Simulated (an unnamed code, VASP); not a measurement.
# TaP in two plane-wave programs

Aim: how closely do two programs agree when they are given the same cell, functional and k mesh? The cell is taken from a series of VASP runs on this material, whose earlier steps may have relaxed, scaled or displaced it; both programs get it as it stands.

Program: the unnamed code. Level of theory: plane waves, with VASP 6.6.1 beside it; relaxation of cell and atoms at PBE. Results are calculated unless marked as measured.

## Step 1: Starting point

Symmetry: I4_1md, No. 109, tetragonal system. Conventional cell: a = 3.325 Å, b = 3.325 Å, c = 11.401 Å, α = 90.00°, β = 90.00°, γ = 90.00°. Nearest to Ta lie 6 P at 2.53 to 2.54 Å. Nearest to P lie 6 Ta at 2.53 to 2.54 Å. Farther neighbours are not listed.

As a file:

```cif
data_structure
_symmetry_space_group_name_H-M 'P 1'
_symmetry_Int_Tables_number 1
_cell_length_a 6.1665
_cell_length_b 6.1665
_cell_length_c 6.1665
_cell_angle_alpha 148.719
_cell_angle_beta 148.719
_cell_angle_gamma 44.825
_cell_volume 63.02
loop_
_atom_site_label
_atom_site_type_symbol
_atom_site_fract_x
_atom_site_fract_y
_atom_site_fract_z
_atom_site_occupancy
Ta1 Ta 0.74958 0.74958 0.00000 1
Ta2 Ta 0.49958 0.99958 0.50000 1
P3 P 0.16642 0.16642 0.00000 1
P4 P 0.91642 0.41642 0.50000 1
```

## Step 2: unnamed code: relaxation of cell and atoms, PBE

The unnamed code runs on its default PAW (the set named soft_2) files.

The relaxed volume is the usual yardstick between codes: its relative difference is about their pressure difference at one cell divided by the bulk modulus.

input.yaml

```yaml
crystal:
  lattice:
    - [-1.6624996, 1.6624996, 5.70069652]
    - [1.6624996, -1.6624996, 5.70069652]
    - [1.6624996, 1.6624996, -5.70069652]
  atoms:
    - { symbol: Ta, position: [0.74958442, 0.74958442, 0.0] }
    - { symbol: Ta, position: [0.49958442, 0.99958442, 0.5] }
    - { symbol: P, position: [0.16641757, 0.16641757, 0.0] }
    - { symbol: P, position: [0.91641757, 0.41641757, 0.5] }
hamiltonian:
  xc: pbe
  pseudopotentials: { kind: paw }
kpoints:
  mp_grid: { grid: [14, 14, 14] }
scf:
  occupations: { method: gaussian, width: 0.05 }
relax:
  f_tol: 0.01
  max_steps: 60
  cell: { stress_tol: 0.05 }
output:
  forces: true
  stress: true
```

Command:

```bash
$ dft run input.yaml --threads 4 --pin off --max-ram 9216MiB --backend cpu --events-out ev --progress --plain --runs-dir out
```

Numbers of over 12 decimals in the logs are rounded to 6 here.

What it wrote:

```text
basis.fft_grid_basis auto: the FFT boxes are laid along the combinations [[1, 0, 1], [0, 1, 1], [0, 0, 1]] of the cell's own vectors, 3.325, 3.325 and 6.167 Å long. The dense box has 24×24×45 points. Along the cell's own vectors, as sized, it would have 45×45×45, 3.52 times as many. Of the 8 symmetry operations that the crystal satisfies within crystal.symmetry.tolerance (time reversal apart; of a slab, those that ke [...]
Engine: dft, aarch64-unknown-linux-gnu
Pseudopotentials: kind: paw
Pseudopotential: Ta, paw, valence charge 13, recommended cutoff 420 eV (normal), Ta.paw
Pseudopotential: P, paw, valence charge 5, recommended cutoff 420 eV (normal), P.paw
Functional definition: PBE
  parameter kappa = 0.804
  parameter beta = 0.066725
  exchange = pbe_x(kappa = kappa, mu = beta*pi^2/3)
  correlation = pbe_c(beta = beta)
Crystal: 4 atoms, lattice volume = 63.025 Å³
Basis set: ecut = 420 eV, 1215 PW (Γ), FFT grids on a1+a3, a2+a3, a3, exchange–correlation on 48×48×90 points (8 copies of the dense FFT grid, shifted against one another)
Bands: 22, of which v1, the nominal top of the filled ones, is band 18 counted from 1 (17 counted from 0)
Symmetry: 8 space group operations
Space group: I41md (ITA 109), of the structure as read, at distance tolerance 4.0e-5 Å
k-points: 244 of 2744 (time reversal used)
Non-local potential: Ta, projectors of the file, l = 0: 3, l = 1: 2, l = 2: 2, l = 3: 1
Non-local potential: P, projectors of the file, l = 0: 2, l = 1: 2, l = 2: 2
PAW form: soft (Blöchl's): semilocal exchange-correlation on the pseudo side does not see the compensation charge
PAW one-centre angular grid: Ta, 590 points (default); XC on 64 Gauss nodes
PAW one-centre angular grid: P, 110 points (default); XC on 64 Gauss nodes
Initial density: superposition of atomic densities (neutral atoms: chi_scale 0, normalization atom), corrected by the library's trained network
Initial wavefunctions: pseudopotential atomic-orbital guess
Functional: x = pbe(κ = 0.804, μ = 0.219515), c = pbe(β = 0.066725)
SCF iter   1: F=—  HF=-21379.710346 eV  |F-HF|=—  |Δ(HF+E_count)|=         —  Δρ=8.10e-3  dr2=3.53e-2  ethr=1.77e-3  ⟨swp⟩=6.0  Hψ=27544  notcnv=0
preconditioner: auto → Kerker (q_TF=auto, 2.485 Å⁻¹)  [metal: Δε(μ)=0.016 eV  Ē_g=7.235 eV  σ=0.050 eV  W_gap=0.18  n_scr=12 (ndim 8)  ℏωp=20.9 eV  f_vac=0.000  D(μ)=0.35/eV (n_scr^D=0)]
SCF iter   2: F=—  HF=-21379.706828 eV  |F-HF|=—  |Δ(HF+E_count)|=   3.52e-3  Δρ=4.31e-3  dr2=7.85e-3  ethr=9.80e-5  ⟨swp⟩=1.1  Hψ=7365  notcnv=0
SCF iter   3: F=—  HF=-21379.706832 eV  |F-HF|=—  |Δ(HF+E_count)|=   3.19e-6  Δρ=9.04e-4  dr2=3.72e-4  ethr=2.18e-5  ⟨swp⟩=2.1  Hψ=7109  notcnv=0
SCF iter   4: F=—  HF=-21379.706838 eV  |F-HF|=—  |Δ(HF+E_count)|=   6.09e-6  Δρ=1.26e-4  dr2=1.16e-5  ethr=1.03e-6  ⟨swp⟩=2.3  Hψ=7665  notcnv=0
SCF iter   5: F=—  HF=-21379.706836 eV  |F-HF|=—  |Δ(HF+E_count)|=   2.04e-6  Δρ=2.22e-5  dr2=2.82e-7  ethr=3.21e-8  ⟨swp⟩=2.0  Hψ=7695  notcnv=0
SCF iter   6: F=-21379.706836 eV  HF=-21379.706836 eV  |F-HF|=2.35e-9  |Δ(HF+E_count)|=   5.55e-8  Δρ=3.79e-6  dr2=8.92e-9  ethr=2.78e-10  ⟨swp⟩=4.2  Hψ=18994  notcnv=0
SCF 1 converged in 6 iterations: F = -21379.706836 eV  dr2 = 8.92e-9
  greatest PAW one-centre occupation: 0.999 electrons in one spin orbital (limit 2), on the Ta atom at site 1 (counted from 0), in its partial waves of l = 0
relax step   1: F+E_penalty+E_count = -21379.70683562 eV  Δ(F+E_penalty+E_count) = +0.000e0 eV  max|allowed force component| = 1.006e-2 eV/Å  Δτ_max = 0.0000 Å  P = +1.686 GPa  Ω = 63.025 Å³  (6 SCF iters, dr2 threshold 1.00e-7 eV, accepted)
[...]
relax step   2: F+E_penalty+E_count = -21379.70814287 eV  Δ(F+E_penalty+E_count) = -1.307e-3 eV  max|allowed force component| = 1.492e-2 eV/Å  Δτ_max = 0.0021 Å  P = -1.072 GPa  Ω = 63.832 Å³  energy of the carried Pulay correction = -2.471e-4 eV  (4 SCF iters, dr2 threshold 4.00e-7 eV, accepted)
[...]
relax step   3: F+E_penalty+E_count = -21379.70951534 eV  Δ(F+E_penalty+E_count) = -1.372e-3 eV  max|allowed force component| = 6.311e-4 eV/Å  Δτ_max = 0.0012 Å  P = -0.032 GPa  Ω = 63.526 Å³  energy of the carried Pulay correction = -1.539e-4 eV  (4 SCF iters, dr2 threshold 4.00e-7 eV, accepted)
[...]
relax step   4: F+E_penalty+E_count = -21379.70952312 eV  Δ(F+E_penalty+E_count) = -7.780e-6 eV  max|allowed force component| = 8.019e-4 eV/Å  Δτ_max = 0.0002 Å  P = +0.012 GPa  Ω = 63.510 Å³  energy of the carried Pulay correction = -1.488e-4 eV  (3 SCF iters, dr2 threshold 1.15e-8 eV, accepted)
[...]
relax step   5: F+E_penalty+E_count = -21379.70968119 eV  Δ(F+E_penalty+E_count) = -1.581e-4 eV  max|allowed force component| = 7.837e-4 eV/Å  Δτ_max = 0.0000 Å  P = +0.015 GPa  Ω = 63.510 Å³  stress off target by 3.14e-2 GPa  SCF on the basis re-selected at this cell (its energy is not comparable with the rows above)  (4 SCF iters)
basis re-selected at this cell: Δ(F+E_penalty+E_count) = -1.581e-4 eV, ΔP = +0.003 GPa vs the last step (what re-selecting the basis moved, of the pressure what is left beyond the Pulay correction that the steps carried, after the strain that the cell walked since its last selection, with what the two solves' SCF thresholds leave and, on support functions, any second-order correction that the steps lacked; it is no m [...]
SCF converged after 4 iterations
Free energy (F): -21379.709681 eV
Harris-Foulkes:  -21379.709681 eV  (|F-HF|=0.00e0)
Internal energy: -21379.709185 eV  (E = F + TS)
E sigma→0 (E₀):  -21379.709433 eV
Entropy (-TS):   -0.000496 eV (-0.124 meV/atom)
Fermi energy:    15.894611 eV
--- Per-component energies (eV) ---
  E_band       = -215.143265
  E_kinetic    = 879.220804
  E_local      = -1416.399116  (includes V_loc(G=0)·N_el)
  E_nonlocal   = 96.071581
  E_hartree    = 501.585287
  E_xc         = -564.028346
  E_vxc        = -535.185372  (∫ρ·V_xc dr)
  E_paw        = -17932.437138  (= ΣΔE_a)
  E_vpaw       = -242.022077  (= ΣTr[D̂ρ^β])
  E_aug_tail   = 0.000327  (compensation charges beyond the density's cutoff)
  E_ewald      = -2943.722585
  E_smearing   = -0.000496  (= −TS)
  E_closure    = 0.000000  (closes the sum)
  Σ components = -21379.709681   (vs F -21379.709681, Δ=0.00e0)
--- Forces (eV/Å), atoms counted from 1 ---
  atom   1  Ta    -0.00000000    -0.00000000     0.00078375
  atom   2  Ta     0.00000000     0.00000000     0.00078375
  atom   3  P     -0.00000000     0.00000000    -0.00078356
  atom   4  P      0.00000000    -0.00000000    -0.00078356
  max |Σ_I F_I| component: 3.94e-7 eV/Å
--- Stress (GPa, compression-positive) ---
        0.007334      -0.000000      -0.000000
       -0.000000       0.007334       0.000000
       -0.000000       0.000000       0.031385
  P = ⅓ Tr σ = 0.0154 GPa (0.154 kbar)
--- Relaxed structure (4 steps of the walk, 4 accepted, 1 SCFs on fresh bases) ---
  F+E_penalty+E_count = -21379.70968119 eV   max|allowed force component| = 7.837e-4 eV/Å   (the final SCF, on the basis selected at the relaxed cell)
  cell:  # Å, volume = 63.5098 Å³
    - [-1.668339, 1.668339, 5.704427]
    - [1.668339, -1.668339, 5.704427]
    - [1.668339, 1.668339, -5.704427]
  atoms:
    - { symbol: Ta, position: [0.749494, 0.749494, 0] }
    - { symbol: Ta, position: [0.499494, 0.999494, 0.500000] }
    - { symbol: P, position: [0.166508, 0.166508, 0] }
    - { symbol: P, position: [0.916508, 0.416508, 0.500000] }
```

It took 35 s on 4 threads of Arm Neoverse V1, shared host; peak memory 0.65 GiB; 2.3 min of CPU time.

## Step 3: VASP: relaxation of cell and atoms, PBE

The same cell, functional, mesh and smearing now go to VASP, with its own data sets and cutoff.

Lines of VASP's logs that name or quote its potential files are left out.

INCAR

```
SYSTEM = TaP
PREC = Accurate
ENCUT = 450
EDIFF = 1E-07
NELM = 100
ISMEAR = 0
SIGMA = 0.05
LREAL = .FALSE.
ALGO = Normal
GGA = PE
NBANDS = 22
LASPH = .TRUE.
LORBIT = 11
LWAVE = .FALSE.
LCHARG = .FALSE.
KPAR = 8
IBRION = 2
NSW = 50
ISIF = 3
EDIFFG = -0.002
```

POSCAR

```
TaP
1.0
   -1.6624996000      1.6624996000      5.7006965200
    1.6624996000     -1.6624996000      5.7006965200
    1.6624996000      1.6624996000     -5.7006965200
Ta P
2 2
Direct
    0.7495844200      0.7495844200      0.0000000000
    0.4995844200      0.9995844200      0.5000000000
    0.1664175700      0.1664175700      0.0000000000
    0.9164175700      0.4164175700      0.5000000000
```

KPOINTS

```
Automatic mesh
0
Gamma
14 14 14
0 0 0
```

PAW data sets: Ta_pv and P (PBE family, release 64).

Command:

```bash
$ mpirun -np 8 vasp_std
```

What it wrote:

```text
[banner, memory and clock lines left out]
running    8 mpi-ranks, on    1 nodes
 distrk:  each k-point on    1 cores,    8 groups
 distr:  one band on    1 cores,    1 groups

 POSCAR found type information on POSCAR TaP
 POSCAR found :  2 types and       4 ions
|                                                                             |
|           W    W    AA    RRRRR   N    N  II  N    N   GGGG   !!!           |
|           W    W   A  A   R    R  NN   N  II  NN   N  G    G  !!!           |
|           W    W  A    A  R    R  N N  N  II  N N  N  G       !!!           |
|           W WW W  AAAAAA  RRRRR   N  N N  II  N  N N  G  GGG   !            |
|           WW  WW  A    A  R   R   N   NN  II  N   NN  G    G                |
|           W    W  A    A  R    R  N    N  II  N    N   GGGG   !!!           |
|                                                                             |
|     For optimal performance we recommend to set                             |
|       NCORE = 2 up to number-of-cores-per-socket                            |
|     NCORE specifies how many cores store one orbital (NPAR=cpu/NCORE).      |
|     This setting can greatly improve the performance of VASP for DFT.       |
|     The default, NCORE=1 might be grossly inefficient on modern             |
|     multi-core architectures or massively parallel machines. Do your        |
|     Unfortunately you need to use the default for GW and RPA                |
|     calculations (for HF NCORE is supported but not extensively tested      |
|     yet).                                                                   |
|                                                                             |

 LDA part: xc-table for (Slater+PW92), standard interpolation
 POSCAR, INCAR and KPOINTS ok, starting setup
 FFT: planning ... GRIDC
 FFT: planning ... GRID_SOFT
 FFT: planning ... GRID
 WAVECAR not read
 entering main loop
       N       E                     dE             d eps       ncg     rms          rms(c)
DAV:   1     0.221100066048E+03    0.22110E+03   -0.15599E+04 10744   0.128E+03
DAV:   2    -0.306397609596E+02   -0.25174E+03   -0.24167E+03 12324   0.356E+02
DAV:   3    -0.401324726685E+02   -0.94927E+01   -0.92561E+01 14036   0.625E+01
DAV:   4    -0.402892782784E+02   -0.15681E+00   -0.15617E+00 13248   0.796E+00
DAV:   5    -0.402930400830E+02   -0.37618E-02   -0.37587E-02 13920   0.108E+00    0.253E+01
DAV:   6    -0.382865999568E+02    0.20064E+01   -0.63087E+00 13218   0.155E+01    0.114E+01
DAV:   7    -0.381994520020E+02    0.87148E-01   -0.59821E-01 15084   0.497E+00    0.352E+00
DAV:   8    -0.381825701674E+02    0.16882E-01   -0.55244E-02 13170   0.115E+00    0.297E-01
DAV:   9    -0.381821823612E+02    0.38781E-03   -0.48078E-03 13614   0.370E-01    0.152E-01
DAV:  10    -0.381822108263E+02   -0.28465E-04   -0.48185E-04 12914   0.188E-01    0.225E-02
DAV:  11    -0.381822039758E+02    0.68504E-05   -0.20978E-05 13618   0.384E-02    0.176E-02
DAV:  12    -0.381822004869E+02    0.34889E-05   -0.80372E-06 13074   0.217E-02    0.513E-03
DAV:  13    -0.381822005464E+02   -0.59489E-07   -0.38095E-07 12684   0.474E-03
   1 F= -.38182201E+02 E0= -.38181953E+02  d E =-.381822E+02
[...]
2 F= -.38173145E+02 E0= -.38172893E+02  d E =0.905595E-02
[...]
3 F= -.38185299E+02 E0= -.38185052E+02  d E =-.309850E-02
[...]
4 F= -.38185360E+02 E0= -.38185111E+02  d E =-.606670E-04
[...]
5 F= -.38185368E+02 E0= -.38185118E+02  d E =-.686829E-04
 curvature:  -0.65 expect dE=-0.241E-05 dE for cont linesearch -0.197E-08
 trial: gam= 0.02984 g(F)=  0.303E-05 g(S)=  0.657E-06 ort = 0.563E-06 (trialstep = 0.954E+00)
 search vector abs. value=  0.382E-05
 bond charge predicted
       N       E                     dE             d eps       ncg     rms          rms(c)
DAV:   1    -0.381853670427E+02    0.63039E-06   -0.35564E-04 10850   0.151E-01    0.690E-03
DAV:   2    -0.381853691142E+02   -0.20715E-05   -0.28784E-05 12518   0.418E-02    0.295E-03
DAV:   3    -0.381853689164E+02    0.19780E-06   -0.49561E-07 14100   0.555E-03    0.144E-03
DAV:   4    -0.381853688688E+02    0.47571E-07   -0.12670E-07  8884   0.254E-03
   6 F= -.38185369E+02 E0= -.38185119E+02  d E =-.113822E-05
 trial-energy change:   -0.000001  1 .order   -0.000001   -0.000004    0.000001
 step:   0.6786(harm=  0.6786)  dis= 0.00014  next Energy=   -38.185369 (dE=-0.126E-05)
 reached required accuracy - stopping structural energy minimisation
```

OUTCAR, selected parts (step 3):

```text
ion  position               nearest neighbor table
   1  0.750  0.750  0.000-   4 2.53   4 2.53   3 2.54   3 2.54   3 2.54   3 2.54   2 3.30   2 3.30
                             2 3.30   2 3.30
   2  0.500  1.000  0.500-   3 2.53   3 2.53   4 2.54   4 2.54   4 2.54   4 2.54   1 3.30   1 3.30
                             1 3.30   1 3.30
   3  0.166  0.166  0.000-   2 2.53   2 2.53   1 2.54   1 2.54   1 2.54   1 2.54
   4  0.916  0.416  0.500-   1 2.53   1 2.53   2 2.54   2 2.54   2 2.54   2 2.54

  LATTYP: Found a body centered tetragonal cell.
 ALAT       =     3.3249992000
 C/A-ratio  =     3.4289912130

 Subroutine GETGRP returns: Found  8 space group operations
 (whereof  4 operations were pure point group operations)

The static configuration has the point symmetry C_2v.
 The point group associated with its full space group is C_4v.

 Found    244 irreducible k-points:

   k-points           NKPTS =    244   k-points in BZ     NKDIM =    244   number of bands    NBANDS=     22

   dimension x,y,z NGX =    48 NGY =   48 NGZ =   48
   dimension x,y,z NGXF=    96 NGYF=   96 NGZF=   96

   ENCUT  =  450.0 eV  33.07 Ry    5.75 a.u.  10.67 10.67 10.67*2*pi/ulx,y,z

   NELECT =      32.0000    total number of electrons

 k-points in reciprocal lattice and weights: Automatic mesh
   0.00000000  0.00000000  0.00000000       0.000
   0.07142857  0.00000000  0.00000000       0.003
   0.14285714  0.00000000  0.00000000       0.003
   0.21428571  0.00000000  0.00000000       0.003
   0.28571429  0.00000000  0.00000000       0.003
   0.35714286  0.00000000 -0.00000000       0.003
   0.42857143  0.00000000  0.00000000       0.003
   0.50000000  0.00000000 -0.00000000       0.001
   0.07142857  0.07142857 -0.00000000       0.003
[...]
-0.42857143 -0.42857143  0.42857143       0.001
   0.50000000  0.50000000  0.50000000       0.000

 average (electrostatic) potential at core
       1 -35.2058       2 -35.2058       3 -80.8926       4 -80.8926

 E-fermi :   7.7963

 k-point     1 :       0.0000    0.0000    0.0000
  band No.  band energies     occupation
    ...
     12       5.2602      2.00000
     13       5.3321      2.00000
     14       5.8475      2.00000
     15       6.1600      2.00000
     16       6.1600      2.00000
     17       8.8201      0.00000
     18       9.7607      0.00000
     19      10.3680      0.00000
     20      10.9742      0.00000
     21      11.0916      0.00000
    ...

 k-point     2 :       0.0714    0.0000    0.0000
  band No.  band energies     occupation
    ...
     12       5.2076      2.00000
     13       5.4107      2.00000
     14       5.7152      2.00000
     15       6.1384      2.00000
     16       6.3050      2.00000
     17       8.6988      0.00000
     18       9.5653      0.00000
     19      10.3878      0.00000
     20      10.6592      0.00000
     21      11.2781      0.00000
    ...

 k-point     3 :       0.1429    0.0000    0.0000
  band No.  band energies     occupation
    ...
     12       5.0694      2.00000
     13       5.5119      2.00000
     14       5.7701      2.00000
     15       6.0395      2.00000
     16       6.5747      2.00000
     17       8.4803      0.00000
     18       9.2433      0.00000
     19       9.9636      0.00000
     20      10.5290      0.00000
     21      11.2869      0.00000
    ...

  Total        0.0009506      0.0009506     -0.0039102      0.0000000      0.0000000      0.0000000
  in kB        0.0239677      0.0239677     -0.0985873      0.0000000      0.0000000      0.0000000
  external PRESSURE =      -0.0168840 kB  Pullay stress =       0.0000000 kB

  energy-cutoff  :      450.00
  volume of cell :       63.55
      direct lattice vectors                 reciprocal lattice vectors
    -1.668586307  1.668586307  5.706045762     0.000000000  0.299654862  0.087626356
     1.668586307 -1.668586307  5.706045762     0.299654862  0.000000000  0.087626356
     1.668586307  1.668586307 -5.706045762     0.299654862  0.299654862  0.000000000

 POSITION                                       TOTAL-FORCE (eV/Angst)
 -----------------------------------------------------------------------------------
      1.66859      1.66859      2.84727        -0.000000      0.000000      0.001529
      1.66859     -0.00000      5.70029         0.000000     -0.000000      0.001529
      0.00000      0.00000      1.90019        -0.000000     -0.000000     -0.001529
      0.00000      1.66859      4.75321         0.000000      0.000000     -0.001529
 -----------------------------------------------------------------------------------
    total drift:                               -0.000000     -0.000000     -0.000003

  FREE ENERGIE OF THE ION-ELECTRON SYSTEM (eV)
  ---------------------------------------------------
  free  energy   TOTEN  =       -38.1853688688 eV

  energy  without entropy=      -38.1848698353  energy(sigma->0) =      -38.18511935

 reached required accuracy - stopping structural energy minimisation

 total charge
# of ion       s       p       d       tot
------------------------------------------
    1        0.289   6.189   2.401   8.878
    2        0.289   6.189   2.401   8.878
    3        1.010   1.562   0.000   2.572
    4        1.010   1.562   0.000   2.572
--------------------------------------------------
tot          2.598  15.500   4.802  22.900

[... 3 further parts left out ...]
```

## Step 4: Differences

Known differences besides the potentials themselves: both relaxations stop at a tolerance, which leaves soft axes loose, and VASP keeps its plane-wave basis; the data sets hold 36 valence electrons in the unnamed code (default PAW (the set named soft_2) files) and 32 in VASP; the cutoff is 420 eV in the unnamed code and 450 eV in VASP; the unnamed code adds a Pulay correction to the stress that steers its cell, VASP none. Total energies have different zeros and are not compared.

The two programs side by side:

```csv
quantity,unnamed code,VASP,difference
volume (Å³),63.51,63.55,-0.06 %
"edge a after relaxation, in the typed setting (Å)",6.173,6.175,-0.03 %
```

The walks stopped with 0.02 GPa left in the unnamed code and 0.00 GPa in VASP; each walk ends within a tolerance, so the volume difference is uncertain by about these residues over the bulk modulus, most in soft cells.

## Step 5: Results

```
difference in volume (relaxation of cell and atoms, PBE) : -0.058 %
```

What this shows: The difference in volume is -0.058 % (relaxation of cell and atoms, PBE), within the 1.2 % picked in this series as the mark of a large difference, as far as the stopping tolerances let one tell. How closely two codes agree says nothing of how well the functional describes the real material.

[Lines on the potential files, build, host, timing and source positions are cut from VASP's logs without a mark.]

[Logs are printed without paths, hosts, clocks, repeated set-up lines and the standing remarks that a program may print on its own settings, such as how far it seeks lower states.]

[Hosts, paths, dates, database ids (printed as entryN), source tags and the programs' standing remarks are cut or masked in the printed files.]
